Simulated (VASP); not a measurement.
# BaZn2Sn2 (P4/nmm) in VASP: single point with r2SCAN

Aim: the single point of BaZn2Sn2 with r2SCAN.

Program: VASP 6.6.1. These are calculated values, not measurements. Logs are shortened: lines on timing, memory, paths and dates and some standing lists are left out, and cuts for length are marked.

### Step 1. The cell of the first run

The structure is tetragonal, space group P4/nmm (No. 129). Conventional cell: a = 4.716 Å, b = 4.716 Å, c = 11.392 Å, α = 90.00°, β = 90.00°, γ = 90.00°. Within 3.7 Å of Sn (site symmetry 4mm) lie 5 Zn at 2.81 to 2.87 Å and 4 Ba at 3.58 Å. Within 3.5 Å of Sn (site symmetry -4m2) lie 4 Zn at 2.69 Å and 4 Sn at 3.33 Å. Zn (site symmetry 4mm) has 5 Sn at 2.69 to 2.87 Å within 3.5 Å. Zn (site symmetry -4m2) has 4 Sn at 2.81 Å and 4 Zn at 3.33 Å and 4 Ba at 3.68 Å within 3.7 Å. Ba (site symmetry 4mm) has 9 Sn at 3.58 to 4.35 Å and 9 Zn at 3.68 to 4.17 Å within 4.7 Å.

### Step 2. Single point, r2SCAN

Input file POSCAR:

```
BaZn2Sn2
1.0
    4.7157780000      0.0000000000      0.0000000000
    0.0000000000      4.7157780000      0.0000000000
    0.0000000000      0.0000000000     11.3922730000
Sn Zn Ba
4 4 2
Direct
    0.0000000000      0.5000000000      0.8660000000
    0.5000000000      0.0000000000      0.1340000000
    0.0000000000      0.0000000000      0.5000000000
    0.5000000000      0.5000000000      0.5000000000
    0.0000000000      0.5000000000      0.6140000000
    0.5000000000      0.0000000000      0.3860000000
    0.0000000000      0.0000000000      0.0000000000
    0.5000000000      0.5000000000      0.0000000000
    0.0000000000      0.5000000000      0.2480000000
    0.5000000000      0.0000000000      0.7520000000
```

Input file INCAR.step1:

```
  PREC = Accurate
  ENCUT = 520
  ISMEAR = -1
  SIGMA = 0.1
  LREAL = F
  LASPH = T
  NELM = 80
  NBANDS = 73
  GGA = PE
  ALGO = Normal
  EDIFF = 1E-4
  LWAVE = T
  LCHARG = F
```

Input file INCAR.step2:

```
  PREC = Accurate
  ENCUT = 520
  EDIFF = 1E-6
  ISMEAR = -1
  SIGMA = 0.1
  LREAL = F
  LASPH = T
  NELM = 80
  ALGO = Normal
  ISIF = 2
  LWAVE = F
  LCHARG = F
  METAGGA = R2SCAN
  LMIXTAU = T
  NBANDS = 73
  ISTART = 1
```

Input file KPOINTS:

```
regular mesh
0
Gamma
  7 7 3
```

Potentials or basis: VASP PAW PBE potentials, release 64 (Sn_d, Zn, Ba_sv).

Run with:

```console
> cat potpaw_PBE.64/Sn_d/POTCAR potpaw_PBE.64/Zn/POTCAR potpaw_PBE.64/Ba_sv/POTCAR > POTCAR
> cp INCAR.step1 INCAR
> mpirun -np 1 vasp_std > vasp.out
> cp INCAR.step2 INCAR
> mpirun -np 1 vasp_std > vasp.out
```

OUTCAR:

```text
PREC = Accurate
   ENCUT = 520
   EDIFF = 1E-6
   ISMEAR = -1
   LREAL = F
   LASPH = T
   NELM = 80
   ISIF = 2
   METAGGA = R2SCAN
   ISTART = 1

 ion  position               nearest neighbor table
   1  0.000  0.500  0.866-   7 2.81   8 2.81   7 2.81   8 2.81   5 2.87  10 3.58  10 3.58  10 3.58
                            10 3.58
   2  0.500  0.000  0.134-   7 2.81   8 2.81   8 2.81   7 2.81   6 2.87   9 3.58   9 3.58   9 3.58
                             9 3.58
   3  0.000  0.000  0.500-   5 2.69   6 2.69   5 2.69   6 2.69   4 3.33   4 3.33   4 3.33   4 3.33
                             9 3.72  10 3.72  10 3.72   9 3.72
   4  0.500  0.500  0.500-   5 2.69   6 2.69   6 2.69   5 2.69   3 3.33   3 3.33   3 3.33   3 3.33
                             9 3.72  10 3.72   9 3.72  10 3.72
   5  0.000  0.500  0.614-   3 2.69   4 2.69   3 2.69   4 2.69   1 2.87  10 3.69  10 3.69  10 3.69
                            10 3.69
   6  0.500  0.000  0.386-   3 2.69   4 2.69   4 2.69   3 2.69   2 2.87   9 3.69   9 3.69   9 3.69
                             9 3.69
   7  0.000  0.000  0.000-   1 2.81   2 2.81   1 2.81   2 2.81   9 3.68   9 3.68  10 3.68  10 3.68

   8  0.500  0.500  0.000-   1 2.81   2 2.81   2 2.81   1 2.81   9 3.68  10 3.68  10 3.68   9 3.68

   9  0.000  0.500  0.248-   2 3.58   2 3.58   2 3.58   2 3.58   7 3.68   8 3.68   8 3.68   7 3.68
                             6 3.69   6 3.69   6 3.69   6 3.69   3 3.72   4 3.72   3 3.72   4 3.72
  10  0.500  0.000  0.752-   1 3.58   1 3.58   1 3.58   1 3.58   8 3.68   8 3.68   7 3.68   7 3.68
                             5 3.69   5 3.69   5 3.69   5 3.69   3 3.72   4 3.72   4 3.72   3 3.72

  LATTYP: Found a simple tetragonal cell.
 ALAT       =     4.7157780000
 C/A-ratio  =     2.4157780540

  Lattice vectors:

 A1 = (   4.7157780000,   0.0000000000,   0.0000000000)
 A2 = (   0.0000000000,   4.7157780000,   0.0000000000)
 A3 = (   0.0000000000,   0.0000000000,  11.3922730000)

Analysis of symmetry for initial positions (statically):
=====================================================================
 Subroutine PRICEL returns:
 Original cell was already a primitive cell.

 Routine SETGRP: Setting up the symmetry group for a
 simple tetragonal supercell.

 Subroutine GETGRP returns: Found 16 space group operations
 (whereof  8 operations were pure point group operations)
 out of a pool of 16 trial point group operations.

The static configuration has the point symmetry D_2d.
 The point group associated with its full space group is D_4h.

Analysis of symmetry for dynamics (positions and initial velocities):
=====================================================================
 Subroutine PRICEL returns:
 Original cell was already a primitive cell.

 Routine SETGRP: Setting up the symmetry group for a
 simple tetragonal supercell.

 Subroutine GETGRP returns: Found 16 space group operations
 (whereof  8 operations were pure point group operations)
 out of a pool of 16 trial point group operations.

The dynamic configuration has the point symmetry D_2d.
 The point group associated with its full space group is D_4h.

 Subroutine INISYM returns: Found 16 space group operations
 (whereof  8 operations are pure point group operations),
 and found     1 'primitive' translations

----------------------------------------------------------------------------------------

                                     Primitive cell

  volume of cell :     253.3478

  direct lattice vectors                    reciprocal lattice vectors
     4.715778000  0.000000000  0.000000000     0.212054087  0.000000000  0.000000000
     0.000000000  4.715778000  0.000000000     0.000000000  0.212054087  0.000000000
     0.000000000  0.000000000 11.392273000     0.000000000  0.000000000  0.087778795

  length of vectors
     4.715778000  4.715778000 11.392273000     0.212054087  0.212054087  0.087778795

  position of ions in fractional coordinates (direct lattice)
     0.000000000  0.500000000  0.866000000
     0.500000000  0.000000000  0.134000000
     0.000000000  0.000000000  0.500000000
     0.500000000  0.500000000  0.500000000
     0.000000000  0.500000000  0.614000000
     0.500000000  0.000000000  0.386000000
     0.000000000  0.000000000  0.000000000
     0.500000000  0.500000000  0.000000000
     0.000000000  0.500000000  0.248000000
     0.500000000  0.000000000  0.752000000

  ion indices of the primitive-cell ions
   primitive index   ion index
                 1           1
                 2           2
                 3           3
                 4           4
                 5           5
                 6           6
                 7           7
                 8           8
                 9           9
                10          10

----------------------------------------------------------------------------------------

 KPOINTS: regular mesh

Automatic generation of k-mesh.
 Grid dimensions read from file:
 generate k-points for:    7    7    3

 Generating k-lattice:

  Cartesian coordinates                     Fractional coordinates (reciprocal lattice)
     0.030293441  0.000000000  0.000000000     0.142857143  0.000000000  0.000000000
     0.000000000  0.030293441  0.000000000     0.000000000  0.142857143  0.000000000
     0.000000000  0.000000000  0.029259598     0.000000000  0.000000000  0.333333333

  Length of vectors
     0.030293441  0.030293441  0.029259598

  Shift w.r.t. Gamma in fractional coordinates (k-lattice)
     0.000000000  0.000000000  0.000000000

 Subroutine IBZKPT returns following result:
 ===========================================

 Found     20 irreducible k-points:

 Following reciprocal coordinates:
            Coordinates               Weight
  0.000000  0.000000  0.000000      1.000000
  0.142857  0.000000  0.000000      4.000000
  0.285714  0.000000  0.000000      4.000000
  0.428571  0.000000  0.000000      4.000000
  0.142857  0.142857  0.000000      4.000000
  0.285714  0.142857  0.000000      8.000000
[... 12 lines left out ...]
  0.428571  0.285714  0.333333     16.000000
  0.428571  0.428571  0.333333      8.000000
   k-points           NKPTS =     20   k-points in BZ     NKDIM =     20   number of bands    NBANDS=     73
   number of dos      NEDOS =    301   number of ions     NIONS =     10
   total plane-waves  NPLWV = 116640
   dimension x,y,z NGX =    36 NGY =   36 NGZ =   90
   dimension x,y,z NGXF=    72 NGYF=   72 NGZF=  180
   ions per type =               4   4   2
   NGX,Y,Z   is equivalent  to a cutoff of  12.69, 12.69, 13.13 a.u.
   NGXF,Y,Z  is equivalent  to a cutoff of  25.38, 25.38, 26.27 a.u.
 SYSTEM =  unknown system
   PREC   = accura    normal or accurate (medium, high low for compatibility)
   ISTART =      1    job   : 0-new  1-cont  2-samecut
   ICHARG =      0    charge: 1-file 2-atom 10-const
   ISPIN  =      1    spin polarized calculation?
   LNONCOLLINEAR =      F non collinear calculations
   LSORBIT =      F    spin-orbit coupling
   LASPH  =      T    aspherical Exc in radial PAW
   ENCUT  =  520.0 eV  38.22 Ry    6.18 a.u.   8.77  8.77 21.18*2*pi/ulx,y,z
   NELM   =     80;   NELMIN=  2; NELMDL=  0     # of ELM steps
   EDIFF  = 0.1E-05   stopping-criterion for ELM
   LREAL  =      F    real-space projection
   EDIFFG = 0.1E-04   stopping-criterion for IOM
   NSW    =      0    number of steps for IOM
   IBRION =     -1    ionic relax: 0-MD 1-quasi-New 2-CG
   NFREE  =      0    steps in history (QN), initial steepest desc. (CG)
   ISIF   =      2    stress and relaxation
   ISYM   =      2    0-nonsym 1-usesym 2-fastsym
   POTIM  = 0.5000    time-step for ionic-motion
   TEBEG  =    0.0;   TEEND  =   0.0 temperature during run
   PSTRESS=    0.0 pullay stress
   NELECT =     124.0000    total number of electrons
   NUPDOWN=      -1.0000    fix difference up-down
   EMIN   =  10.00;   EMAX   =-10.00  energy-range for DOS
   EFERMI =   0.00;   METHOD = LEGACY
   ISMEAR =    -1;   SIGMA  =   0.10  broadening in eV -4-tet -1-fermi 0-gaus
   EFERMI_NEDOS =   21; number of points for ismear=-14 and -15
   IALGO  =     38    algorithm
   IMIX   =      4    mixing-type and parameters
     AMIX     =   0.40;   BMIX     =  1.00
     AMIX_MAG =   1.60;   BMIX_MAG =  1.00
  volume/ion in A,a.u.               =      25.33       170.97
  Fermi-wavevector in a.u.,A,eV,Ry     =   1.290158  2.438046 22.647015  1.664509
  Thomas-Fermi vector in A             =   2.422007
   LORBIT       =      0    0 simple, 1 ext, 2 COOP (PROOUT), +10 PAW based schemes
   METAGGA = R2SCAN    functional components
   LHFCALC =     F    Hartree Fock is set to
   AEXX    =    0.0000 exact exchange contribution
   IVDW    =     0    specifies the selected vdW correction
   LEPSILON=     F    determine dielectric tensor
   LRPA    =     F    only Hartree local field effects (RPA)
 non-spin polarized calculation
  energy-cutoff  :      520.00
  volume of cell :      253.35
 maximum number of plane-waves:      6851
 NGX is ok and might be reduce to    36
   NGX = 17   NGY = 17   NGZ = 43

 number of electron     123.9999971 magnetization

 Free energy of the ion-electron system (eV)
  ---------------------------------------------------
  ext. energy  EPLUGINS =         0.00000000
  ---------------------------------------------------
  free energy    TOTEN  =      -191.69320658 eV

  energy without entropy =     -191.59141987  energy(sigma->0) =     -191.64231322

 E-fermi :   5.0130     XC(G=0): -10.8218

 val. band max:        4.9597923065   @ k =   0.2857   0.1429   0.0000
 cond. band min:       5.0187758164   @ k =   0.1429   0.1429   0.0000
 fundamental gap:      0.0589835099
 Fermi energy:         5.0130308435

 k-point     1 :       0.0000    0.0000    0.0000
  band No.  band energies     occupation
      1     -23.9823      2.00000
      2     -23.9817      2.00000
      3     -17.1710      2.00000
      4     -17.1498      2.00000
      5     -17.0058      2.00000
      6     -17.0058      2.00000
[... 65 lines left out ...]
     72       8.2558      0.00000
     73       8.7279      0.00000
[... 1442 lines left out ...]
     72       9.9675      0.00000
     73      10.2978      0.00000

------------------------ aborting loop because EDIFF is reached ----------------------------------------

  FORCE on cell =-STRESS in cart. coord.  units (eV):
  Direction    XX          YY          ZZ          XY          YZ          ZX
  --------------------------------------------------------------------------------------
  -------------------------------------------------------------------------------------
  Total        3.8229681      3.8229681     -0.3789437      0.0000000      0.0000000     -0.0000000
  in kB       24.1765409     24.1765409     -2.3964488      0.0000000      0.0000000     -0.0000000
  external PRESSURE =      15.3188777 kB  Pullay stress =       0.0000000 kB

 VOLUME and BASIS-vectors are now :
 -----------------------------------------------------------------------------
  energy-cutoff  :      520.00
  volume of cell :      253.35
      direct lattice vectors                 reciprocal lattice vectors
     4.715778000  0.000000000  0.000000000     0.212054087  0.000000000  0.000000000
     0.000000000  4.715778000  0.000000000     0.000000000  0.212054087  0.000000000
     0.000000000  0.000000000 11.392273000     0.000000000  0.000000000  0.087778795

 POSITION                                       TOTAL-FORCE (eV/Angst)
 -----------------------------------------------------------------------------------
      0.00000      2.35789      9.86571         0.000000     -0.000000      0.030622
      2.35789      0.00000      1.52656        -0.000000     -0.000000     -0.030622
      0.00000      0.00000      5.69614         0.000000     -0.000000      0.000000
      2.35789      2.35789      5.69614         0.000000      0.000000      0.000000
      0.00000      2.35789      6.99486         0.000000     -0.000000      1.180964
      2.35789      0.00000      4.39742         0.000000     -0.000000     -1.180964
      0.00000      0.00000      0.00000         0.000000     -0.000000      0.000000
      2.35789      2.35789      0.00000        -0.000000     -0.000000      0.000000
      0.00000      2.35789      2.82528         0.000000      0.000000     -0.148091
      2.35789      0.00000      8.56699         0.000000      0.000000      0.148091
 -----------------------------------------------------------------------------------
    total drift:                                0.000000      0.000000      0.000000

  FREE ENERGIE OF THE ION-ELECTRON SYSTEM (eV)
  ---------------------------------------------------
  free  energy   TOTEN  =      -191.6932065755 eV

  energy  without entropy=     -191.5914198704  energy(sigma->0) =     -191.64231322
```

Run time: 10 min. Hardware: 1 thread of Intel Xeon 6975P-C (Granite Rapids), shared host; peak memory 0.56 GiB.

Results:

```yaml
Free_energy: -191.6932 eV
Pressure: 1.5 GPa
Largest_force: 1.181 eV/Å
Band_gap_on_the_k_mesh: zero (band 62 reaches 5.47 eV, above the bottom of band 63 at 4.84 eV)
```

Forces on the atoms (eV/Å):
```
Sn   0.000  0.000  0.031
Sn   0.000  0.000 -0.031
Sn   0.000  0.000  0.000
Sn   0.000  0.000  0.000
Zn   0.000  0.000  1.181
Zn   0.000  0.000 -1.181
Zn   0.000  0.000  0.000
Zn   0.000  0.000  0.000
Ba   0.000  0.000 -0.148
Ba   0.000  0.000  0.148
```

Stress tensor (GPa, compression positive):
```
 2.42  0.00  0.00
 0.00  2.42  0.00
 0.00  0.00 -0.24
```

Levels at points of the mesh, in eV from the Fermi level:
| k point | band 59 | band 60 | band 61 | band 62 | band 63 | band 64 | band 65 | band 66 |
| --- | --- | --- | --- | --- | --- | --- | --- | --- |
| (0.00, 0.00, 0.00) | -1.14 | -0.12 | 0.13 | 0.34 | 0.67 | 0.67 | 1.72 | 1.74 |

Caveat: the PAW data sets were made with another functional, which shifts forces and pressure a little; spin-orbit coupling is left out, which moves the levels of the heavy elements.
